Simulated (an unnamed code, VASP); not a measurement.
**Al2O3 (partly crystallised Al2O3) in two plane-wave programs**

One calculation is typed for both programs; each brings its own data sets. How far apart do they land? Of the first pair: The structure shown is the start of the unnamed-code relaxation below; VASP solves that cell, so the two are compared at the walk's first step.

Method: plane waves, with VASP 6.6.1 beside it; PBE, in the unnamed code.

## 1. Starting point

The cell holds 155 atoms: 62 Al and 93 O. Its edges and angles: a = 11.193 Å, b = 10.999 Å, c = 11.904 Å, α = 87.5°, β = 90.1°, γ = 92.4°. As first built, before any earlier steps moved the atoms or strained the cell (in the runner's words): 155 atoms (62 Al, 93 O) placed at random at 3.6 g/cm^3, melted at 5000 K for 10 ps at fixed volume with the Morse and Coulomb pair potential with partial charges (Pedone, Malavasi, Menziani, Cormack and Segre, J. Phys. Chem. B 110, 11780 (2006)). Quenched from 5000 K to 300 K at 20 K/ps and fixed volume, held 5 ps, then minimised at fixed cell.

## 2. The unnamed code: relaxation, PBE

The unnamed code runs on its PAW soft_1 files.

The two programs are compared at the cell with which this relaxation starts, whose forces are those of its first step.

input.yaml

```yaml
crystal:
  lattice:
    - [11.19037, -0.23602, -0.00856]
    - [-0.23799, 10.99386, 0.24631]
    - [-0.0061, 0.24622, 11.90181]
  atoms:
    - { symbol: Al, position: [0.27093, 0.78579, 0.2634] }
    - { symbol: Al, position: [0.60728, 0.65892, 0.36196] }
    - { symbol: Al, position: [0.83733, 0.15184, 0.60355] }
    - { symbol: Al, position: [0.99559, 0.81556, 0.48934] }
    - { symbol: Al, position: [0.53852, 0.49511, 0.58429] }
    - { symbol: Al, position: [0.41812, 0.46189, 0.13776] }
    - { symbol: Al, position: [0.76241, 0.26805, 0.911] }
    - { symbol: Al, position: [0.12076, 0.04509, 0.12958] }
    - { symbol: Al, position: [0.47092, 0.1121, 0.86493] }
    - { symbol: Al, position: [0.95526, 0.39254, 0.77031] }
    - { symbol: Al, position: [0.97447, 0.67168, 0.78103] }
    - { symbol: Al, position: [0.81998, 0.65191, 0.60983] }
    - { symbol: Al, position: [0.59916, 0.59814, 0.00695] }
    - { symbol: Al, position: [0.3631, 0.54264, 0.44959] }
    - { symbol: Al, position: [0.67136, 0.52123, 0.77035] }
    - { symbol: Al, position: [0.15761, 0.97961, 0.37723] }
    - { symbol: Al, position: [0.88864, 0.04906, 0.3292] }
    - { symbol: Al, position: [0.81601, 0.40988, 0.59851] }
    - { symbol: Al, position: [0.49402, 0.75765, 0.14536] }
    - { symbol: Al, position: [0.47731, 0.3672, 0.88334] }
    - { symbol: Al, position: [0.65379, 0.00703, 0.74291] }
    - { symbol: Al, position: [0.93293, 0.04304, 0.85393] }
    - { symbol: Al, position: [0.18652, 0.18567, 0.81168] }
    - { symbol: Al, position: [0.55267, 0.75775, 0.61915] }
    - { symbol: Al, position: [0.5637, 0.24557, 0.11253] }
    - { symbol: Al, position: [0.84307, 0.89235, 0.64979] }
    - { symbol: Al, position: [0.09937, 0.0449, 0.62679] }
    - { symbol: Al, position: [0.18976, 0.45812, 0.86179] }
    - { symbol: Al, position: [0.77216, 0.26183, 0.36302] }
    - { symbol: Al, position: [0.30149, 0.68301, 0.99898] }
[... 119 atom lines left out ...]
    - { symbol: O, position: [0.5254, 0.12204, 0.20842] }
    - { symbol: O, position: [0.3029, 0.55613, 0.10343] }
    - { symbol: O, position: [0.13363, 0.40261, 0.23221] }
    - { symbol: O, position: [0.31111, 0.06445, 0.10577] }
    - { symbol: O, position: [0.99838, 0.16464, 0.58139] }
    - { symbol: O, position: [0.6708, 0.62997, 0.87429] }
kpoints:
  mp_grid: { grid: [1, 1, 1] }
hamiltonian:
  xc: pbe
  pseudopotentials: { kind: paw, paw: { folder: soft_1 } }
scf:
  occupations: { method: fixed }
output:
  forces: true
  eigenvalues: true
  stress: true
relax:
  f_tol: 0.05
  max_steps: 70
```

Command:

```bash
$ dft run input.yaml --threads 4 --pin off --max-ram 8192MiB --backend cpu --events-out ev --progress --plain --runs-dir out
```

Numbers of over 12 decimals in the logs are rounded to 6 here.

Output:

```text
Warning: output.stress: scf.convergence.dr2_threshold = 1e-7 eV (the SCF's general default) is looser than the 1.08e-8 eV advised for a printed stress (1e-10 eV for each atom of the cell: 155, of which 108 are counted). What an SCF threshold leaves in a stress goes as its square root, and in the free energy as the threshold itself, and one threshold admits the most on a small cell: [figures from the program's tests c [...]
Engine: dft, x86_64-unknown-linux-gnu
Pseudopotentials: kind: paw
Pseudopotential: Al, paw, valence charge 3, recommended cutoff 420 eV (normal), soft_1/Al.paw
Pseudopotential: O, paw, valence charge 6, recommended cutoff 420 eV (normal), soft_1/O.paw
Functional definition: PBE
  parameter kappa = 0.804
  parameter beta = 0.066725
  exchange = pbe_x(kappa = kappa, mu = beta*pi^2/3)
  correlation = pbe_c(beta = beta)
Crystal: 155 atoms, lattice volume = 1462.878 Å³
Basis set: ecut = 420 eV, 28609 PW (Γ), exchange–correlation on 150×150×160 points (8 copies of the dense FFT grid, shifted against one another)
Bands: 527, of which v1, the nominal top of the filled ones, is band 372 counted from 1 (371 counted from 0)
Symmetry: 1 space group operations
Space group: P1 (ITA 1), of the structure as read, at distance tolerance 1.1e-4 Å
k-points: 1
Non-local potential: Al, projectors of the file, l = 0: 2, l = 1: 2, l = 2: 1
Non-local potential: O, projectors of the file, l = 0: 2, l = 1: 2, l = 2: 1
PAW form: soft (Blöchl's): semilocal exchange-correlation on the pseudo side does not see the compensation charge
PAW one-centre angular grid: Al, 110 points (default); XC on 64 Gauss nodes
PAW one-centre angular grid: O, 110 points (default); XC on 64 Gauss nodes
Initial density: superposition of atomic densities (chi_scale 0.1, normalization cell, long waves kept (reshape's long-wave potential 0.08 eV rms))
Initial wavefunctions: pseudopotential atomic-orbital guess
Functional: x = pbe(κ = 0.804, μ = 0.219515), c = pbe(β = 0.066725)
SCF iter   1: F=—  HF=-86378.962968 eV  |F-HF|=—  |Δ(HF+E_count)|=         —  Δρ=1.29e-1  dr2=2.38e2  ethr=3.10e-3  ⟨swp⟩=5.0  Hψ=1784  notcnv=0  defer=152
preconditioner: auto → Resta (q_TF=auto, 2.438 Å⁻¹)  ε∞=3.3  [insulator: Δε(μ)=5.703 eV  Ē_g=17.538 eV  n_scr=366 (ndim 8)  ℏωp=26.5 eV  f_vac=0.000  ε∞_Penn≈3.3]
SCF iter   2: F=—  HF=-86316.843227 eV  |F-HF|=—  |Δ(HF+E_count)|=    6.21e1  Δρ=4.41e-2  dr2=1.47e1  ethr=3.10e-3  ⟨swp⟩=3.0  Hψ=987  notcnv=0  defer=153
SCF iter   3: F=—  HF=-86314.816785 eV  |F-HF|=—  |Δ(HF+E_count)|=    2.03e0  Δρ=2.22e-2  dr2=4.61e0  ethr=1.98e-3  ⟨swp⟩=2.0  Hψ=609  notcnv=0  defer=153
SCF iter   4: F=—  HF=-86314.660586 eV  |F-HF|=—  |Δ(HF+E_count)|=   1.56e-1  Δρ=3.59e-3  dr2=1.31e-1  ethr=6.20e-4  ⟨swp⟩=4.0  Hψ=753  notcnv=0  defer=153
SCF iter   5: F=—  HF=-86314.656774 eV  |F-HF|=—  |Δ(HF+E_count)|=   3.81e-3  Δρ=1.29e-3  dr2=1.54e-2  ethr=1.76e-5  ⟨swp⟩=3.0  Hψ=720  notcnv=0  defer=153
SCF iter   6: F=—  HF=-86314.669069 eV  |F-HF|=—  |Δ(HF+E_count)|=   1.23e-2  Δρ=3.55e-4  dr2=1.58e-3  ethr=2.07e-6  ⟨swp⟩=2.0  Hψ=887  notcnv=0  defer=153
SCF iter   7: F=—  HF=-86314.670406 eV  |F-HF|=—  |Δ(HF+E_count)|=   1.34e-3  Δρ=2.01e-4  dr2=4.72e-4  ethr=2.13e-7  ⟨swp⟩=2.0  Hψ=753  notcnv=0  defer=153
SCF iter   8: F=-86314.670444 eV  HF=-86314.670430 eV  |F-HF|=1.38e-5  |Δ(HF+E_count)|=   2.39e-5  Δρ=3.71e-5  dr2=2.21e-5  ethr=8.40e-9  ⟨swp⟩=25.0  Hψ=3992  notcnv=0
SCF 1 converged in 8 iterations: F = -86314.670444 eV  dr2 = 2.21e-5
  greatest PAW one-centre occupation: 0.866 electrons in one spin orbital (limit 2), on the O atom at site 78 (counted from 0), in its partial waves of l = 0
relax step   1: F+E_penalty+E_count = -86314.67044396 eV  Δ(F+E_penalty+E_count) = +0.000e0 eV  max|allowed force component| = 3.051e-1 eV/Å  Δτ_max = 0.0000 Å  (8 SCF iters, dr2 threshold 6.25e-5 eV, accepted)
Initial density: handed on by an earlier stage of this run
Initial wavefunctions: those handed on with the density
[...]
- { symbol: Al, position: [0.717931, 0.902890, 0.452612] }
    - { symbol: Al, position: [0.647211, 0.011236, 0.234838] }
    - { symbol: Al, position: [0.301703, 0.957922, 0.993710] }
    - { symbol: Al, position: [0.023926, 0.295303, 0.986767] }
    - { symbol: Al, position: [0.634281, 0.261737, 0.724735] }
    - { symbol: Al, position: [0.368953, 0.086239, 0.245642] }
    - { symbol: Al, position: [0.775292, 0.762071, 0.895262] }
    - { symbol: Al, position: [0.212054, 0.821747, 0.771726] }
    - { symbol: Al, position: [0.480311, 0.839909, 0.861558] }
    - { symbol: Al, position: [0.300691, 0.217347, 0.018060] }
    - { symbol: Al, position: [0.352358, 0.347372, 0.688781] }
    - { symbol: Al, position: [0.136249, 0.537539, 0.113945] }
    - { symbol: Al, position: [0.360834, 0.606070, 0.734454] }
    - { symbol: Al, position: [0.042766, 0.800976, 0.985838] }
    - { symbol: O, position: [0.886745, 0.394863, 0.918903] }
    - { symbol: O, position: [0.158812, 0.828365, 0.468617] }
    - { symbol: O, position: [0.837803, 0.758442, 0.744962] }
    - { symbol: O, position: [0.552351, 0.374914, 0.214028] }
    - { symbol: O, position: [0.665194, 0.893435, 0.634028] }
    - { symbol: O, position: [0.798417, 0.048575, 0.483609] }
    - { symbol: O, position: [0.906784, 0.906268, 0.939471] }
    - { symbol: O, position: [0.646681, 0.624690, 0.642497] }
    - { symbol: O, position: [0.301834, 0.100976, 0.888948] }
    - { symbol: O, position: [0.474632, 0.480951, 0.749902] }
    - { symbol: O, position: [0.828725, 0.516521, 0.720837] }
    - { symbol: O, position: [0.995212, 0.665359, 0.614946] }
    - { symbol: O, position: [0.467638, 0.741115, 0.748107] }
    - { symbol: O, position: [0.827961, 0.289626, 0.504231] }
    - { symbol: O, position: [0.481270, 0.993270, 0.749076] }
    - { symbol: O, position: [0.908317, 0.660003, 0.927864] }
    - { symbol: O, position: [0.515363, 0.759306, 0.292454] }
    - { symbol: O, position: [0.473563, 0.225939, 0.983452] }
    - { symbol: O, position: [0.235898, 0.704491, 0.672330] }
    - { symbol: O, position: [0.950225, 0.035897, 0.162754] }
    - { symbol: O, position: [0.649028, 0.393540, 0.628214] }
    - { symbol: O, position: [0.544348, 0.594514, 0.159531] }
    - { symbol: O, position: [0.539595, 0.517114, 0.423760] }
    - { symbol: O, position: [0.339583, 0.709361, 0.394602] }
[...]
- { symbol: O, position: [0.657017, 0.139622, 0.625652] }
    - { symbol: O, position: [0.140082, 0.936489, 0.019661] }
    - { symbol: O, position: [0.525737, 0.122220, 0.207233] }
    - { symbol: O, position: [0.301454, 0.553607, 0.102428] }
    - { symbol: O, position: [0.132950, 0.400716, 0.231410] }
    - { symbol: O, position: [0.312153, 0.064636, 0.104551] }
    - { symbol: O, position: [0.997821, 0.162408, 0.580126] }
    - { symbol: O, position: [0.670969, 0.628665, 0.874831] }
```

Wall time 62 s (4 threads of Intel Xeon Platinum 8488C (Sapphire Rapids), shared host); peak memory 2.3 GiB.

In the SCF lines HF is the Harris–Foulkes energy and dr2 the Hartree energy of the density residual, in eV; the loop may stop once dr2 is under the threshold and the program's other checks hold. Hψ counts applications of the Hamiltonian.

## 3. VASP: single point, PBE, start cell, pair 1

The same cell, functional and mesh now go to VASP, with its own data sets.

Lines of VASP's logs that name or quote its potential files are left out.

INCAR

```
SYSTEM = Al2O3
PREC = Accurate
ENCUT = 520
EDIFF = 1E-06
NELM = 120
ISMEAR = 0
SIGMA = 0.01
LREAL = Auto
ALGO = Normal
GGA = PE
NBANDS = 480
LORBIT = 11
LWAVE = .FALSE.
LCHARG = .FALSE.
ISIF = 2
LASPH = .TRUE.
GGA_COMPAT = .FALSE.
EFERMI = MIDGAP
```

POSCAR

```
Al2O3
1.0
   11.1903700000     -0.2360200000     -0.0085600000
   -0.2379900000     10.9938600000      0.2463100000
   -0.0061000000      0.2462200000     11.9018100000
Al O
62 93
Direct
    0.2709309394      0.7857922577      0.2634028503
    0.6072833236      0.6589231451      0.3619616668
    0.8373287327      0.1518410843      0.6035525316
    0.9955864710      0.8155636726      0.4893407584
    0.5385161235      0.4951070597      0.5842859093
    0.4181243165      0.4618910987      0.1377614621
    0.7624100937      0.2680531296      0.9109960640
    0.1207574937      0.0450884561      0.1295792780
    0.4709186679      0.1120974263      0.8649289769
    0.9552605258      0.3925368065      0.7703106745
    0.9744734219      0.6716830503      0.7810324010
    0.8199789115      0.6519074979      0.6098272182
    0.5991575327      0.5981431720      0.0069485350
    0.3630965926      0.5426392258      0.4495913344
    0.6713582945      0.5212344310      0.7703501883
    0.1576122134      0.9796120028      0.3772334568
    0.8886376756      0.0490619018      0.3292039027
    0.8160139065      0.4098770557      0.5985079800
    0.4940229903      0.7576510431      0.1453570346
    0.4773102759      0.3672012276      0.8833396300
    0.6537857844      0.0070300516      0.7429092579
    0.9329317260      0.0430364276      0.8539277297
    0.1865210655      0.1856737131      0.8116801838
    0.5526728498      0.7577497864      0.6191486446
    0.5637015674      0.2455677179      0.1125324216
    0.8430672532      0.8923515963      0.6497937317
    0.0993719773      0.0449001948      0.6267862835
    0.1897600066      0.4581190521      0.8617920335
    0.7721575068      0.2618335478      0.3630218805
    0.3014862522      0.6830074573      0.9989782357
[... 119 atom lines left out ...]
    0.5253995706      0.1220397939      0.2084168541
    0.3029019145      0.5561308047      0.1034306767
    0.1336268767      0.4026124361      0.2322063936
    0.3111143199      0.0644528694      0.1057727986
    0.9983788072      0.1646362146      0.5813901059
    0.6707962905      0.6299655256      0.8742935073
```

KPOINTS

```
Automatic mesh
0
Gamma
1 1 1
0 0 0
```

Potentials, in the order of the species: Al and O (PBE family, release 64).

Command:

```bash
$ export OMP_NUM_THREADS=3
$ mpirun -np 1 vasp_gam
```

Output:

```text
[banner, memory and clock lines left out]
running    1 mpi-ranks, on    1 nodes
[...]
Offloading initialized ...    1 GPUs detected
[...]
LDA part: xc-table for (Slater+PW92), standard interpolation
 POSCAR, INCAR and KPOINTS ok, starting setup
[...]
entering main loop
       N       E                     dE             d eps       ncg     rms          rms(c)
DAV:   1     0.633201447803E+04    0.63320E+04   -0.44626E+05   968   0.156E+03
DAV:   2    -0.768061290079E+03   -0.71001E+04   -0.68656E+04  1184   0.371E+02
DAV:   3    -0.127510186995E+04   -0.50704E+03   -0.50365E+03  1152   0.103E+02
DAV:   4    -0.128335956658E+04   -0.82577E+01   -0.82293E+01  1136   0.146E+01
[...]
DAV:  17    -0.114446717267E+04    0.19897E-05   -0.16099E-05  1152   0.105E-02    0.947E-03
DAV:  18    -0.114446717229E+04    0.37591E-06   -0.11221E-05  1080   0.594E-03    0.393E-03
DAV:  19    -0.114446717177E+04    0.52106E-06   -0.14336E-06   608   0.256E-03
   1 F= -.11444672E+04 E0= -.11444672E+04  d E =0.000000E+00
```

Parts of OUTCAR (step 3):

```text
  FREE ENERGIE OF THE ION-ELECTRON SYSTEM (eV)
  ---------------------------------------------------
  free  energy   TOTEN  =     -1144.4671717705 eV

  energy  without entropy=    -1144.4671717705  energy(sigma->0) =    -1144.46717177
```

The run ends at a pressure of 0.03 GPa, with forces up to 0.39 eV/Å.

## 4. Comparison

Known differences besides the potentials themselves: fixed occupations in the unnamed code, narrow Gaussian smearing in VASP; the cutoff is 420 eV in the unnamed code and 520 eV in VASP (PREC = Accurate, projectors in real space). Total energies have different zeros and are not compared.

Forces on 10 of the 155 atoms, those with the largest forces and the largest differences (eV/Å; atoms numbered as in POSCAR):

```csv
atom,"unnamed code x, y, z","VASP x, y, z"
Al2,"-0.035, -0.225, 0.305","-0.032, -0.233, 0.309"
Al6,"0.197, -0.216, 0.056","0.192, -0.216, 0.058"
Al11,"0.192, 0.291, 0.161","0.197, 0.291, 0.174"
Al17,"-0.201, 0.035, -0.096","-0.177, 0.033, -0.095"
Al19,"0.189, 0.276, -0.021","0.186, 0.283, -0.016"
Al23,"-0.131, -0.208, -0.216","-0.134, -0.220, -0.222"
Al32,"0.251, -0.065, 0.190","0.251, -0.065, 0.204"
Al49,"-0.030, 0.027, -0.041","-0.021, 0.001, -0.034"
Al50,"0.031, -0.070, -0.080","0.004, -0.066, -0.092"
Al59,"-0.060, -0.245, -0.150","-0.058, -0.254, -0.155"
```

The forces differ by 7.3 meV/Å r.m.s., which is 8.9 % of the r.m.s. force of 0.082 eV/Å (both taken over all components).

## 5. The unnamed code: relaxation, PBE

This run makes the geometry at which the two programs are then compared.

The structure compared here is the end of the unnamed-code relaxation.

This is the run of step 2 again, met here at its other cell.

## 6. VASP: single point, PBE, relaxed atoms in a fixed cell, pair 2

The same cell, functional and mesh now go to VASP, with its own data sets.

Edit INCAR of step 3 so:

```diff
@@ -2,3 +2,3 @@
 PREC = Accurate
-ENCUT = 520
+ENCUT = 600
 EDIFF = 1E-06
```

POSCAR

```
Al2O3
1.0
   11.1903700000     -0.2360200000     -0.0085600000
   -0.2379900000     10.9938600000      0.2463100000
   -0.0061000000      0.2462200000     11.9018100000
Al O
62 93
Direct
    0.2718600000      0.7811000000      0.2639300000
    0.6069800000      0.6584000000      0.3635000000
    0.8368300000      0.1513900000      0.6035100000
    0.9970000000      0.8143800000      0.4896100000
    0.5382000000      0.4970000000      0.5839000000
    0.4180700000      0.4608600000      0.1400700000
    0.7627300000      0.2694500000      0.9115300000
    0.1206300000      0.0481800000      0.1293700000
    0.4708300000      0.1129900000      0.8641900000
    0.9544000000      0.3930900000      0.7697000000
    0.9771500000      0.6735100000      0.7822000000
    0.8207800000      0.6515600000      0.6107800000
    0.5977600000      0.5945500000      0.0065000000
    0.3627200000      0.5421200000      0.4491500000
    0.6701400000      0.5207700000      0.7698000000
    0.1595600000      0.9767900000      0.3770400000
    0.8894800000      0.0489600000      0.3278300000
    0.8148100000      0.4096200000      0.5981000000
    0.4961300000      0.7581800000      0.1453900000
    0.4751900000      0.3678800000      0.8832900000
    0.6534900000      0.0072100000      0.7432900000
    0.9329300000      0.0432400000      0.8536100000
    0.1848100000      0.1849800000      0.8076100000
    0.5532000000      0.7604900000      0.6196000000
    0.5620100000      0.2463400000      0.1117800000
    0.8428600000      0.8916500000      0.6498700000
    0.0980900000      0.0413100000      0.6255600000
    0.1900600000      0.4599300000      0.8627500000
    0.7715400000      0.2615700000      0.3630700000
    0.3009900000      0.6830400000      0.0007600000
[... 119 atom lines left out ...]
    0.5257400000      0.1222200000      0.2072300000
    0.3014500000      0.5536100000      0.1024300000
    0.1329500000      0.4007200000      0.2314100000
    0.3121500000      0.0646400000      0.1045500000
    0.9978200000      0.1624100000      0.5801300000
    0.6709700000      0.6286700000      0.8748300000
```

KPOINTS is that of step 3.

Output:

```text
[... set-up lines as in an earlier step ...]
 entering main loop
       N       E                     dE             d eps       ncg     rms          rms(c)
DAV:   1     0.685043184904E+04    0.68504E+04   -0.48377E+05   968   0.175E+03
DAV:   2    -0.711336097883E+03   -0.75618E+04   -0.73042E+04  1184   0.390E+02
DAV:   3    -0.127396007176E+04   -0.56262E+03   -0.55878E+03  1144   0.110E+02
DAV:   4    -0.128372691689E+04   -0.97668E+01   -0.97295E+01  1136   0.159E+01
[...]
DAV:  17    -0.114486536864E+04    0.19712E-05   -0.17532E-05  1152   0.111E-02    0.825E-03
DAV:  18    -0.114486536854E+04    0.98355E-07   -0.10006E-05  1064   0.549E-03    0.369E-03
DAV:  19    -0.114486536796E+04    0.58174E-06   -0.11375E-06   632   0.245E-03
   1 F= -.11448654E+04 E0= -.11448654E+04  d E =0.000000E+00
```

OUTCAR, selected parts (step 6):

```text
  FREE ENERGIE OF THE ION-ELECTRON SYSTEM (eV)
  ---------------------------------------------------
  free  energy   TOTEN  =     -1144.8653679607 eV

  energy  without entropy=    -1144.8653679607  energy(sigma->0) =    -1144.86536796
```

The run ends at a pressure of -0.11 GPa, with forces up to 0.070 eV/Å.

## 7. Comparison

What differs besides the data sets and the points named for the pairs above, as far as they apply: the cutoff is 420 eV in the unnamed code and 600 eV in VASP (PREC = Accurate, projectors in real space). Total energies have different zeros and are not compared.

Compared:

| quantity | unnamed code | VASP | difference |
| --- | --- | --- | --- |
| pressure (GPa) | 0.22 | -0.11 | +0.34 |
| gap on the k mesh (eV) | 4.025 | 4.008 | +0.017 |

The largest component of a force difference here is 27 meV/Å. A gap on the mesh is an upper bound, since the band edges may lie between its points.

## 8. Results

* r.m.s. force difference (single point, PBE, start cell, pair 1): 7.3 meV/Å
* difference in gap on the k mesh (single point, PBE, relaxed atoms in a fixed cell, pair 2): 0.017 eV
* r.m.s. force difference (single point, PBE, relaxed atoms in a fixed cell, pair 2): 6.9 meV/Å

In words: The r.m.s. force difference is 7.3 meV/Å (single point, PBE, start cell, pair 1), within the 12 meV/Å picked in this series as the mark of a large difference. Such differences can come from data sets, numerical settings and the points named under the comparisons, not from the functional's error against experiment.

[Lines on the potential files, build, host, timing and source positions are cut from VASP's logs without a mark.]

[Logs are printed without paths, hosts, clocks, repeated set-up lines and the standing remarks that a program may print on its own settings, such as how far it seeks lower states.]

[Hosts, paths, dates, database ids (printed as entryN), source tags and the programs' standing remarks are cut or masked in the printed files.]

[VASP runs that did not converge can be left out without a line of their own.]
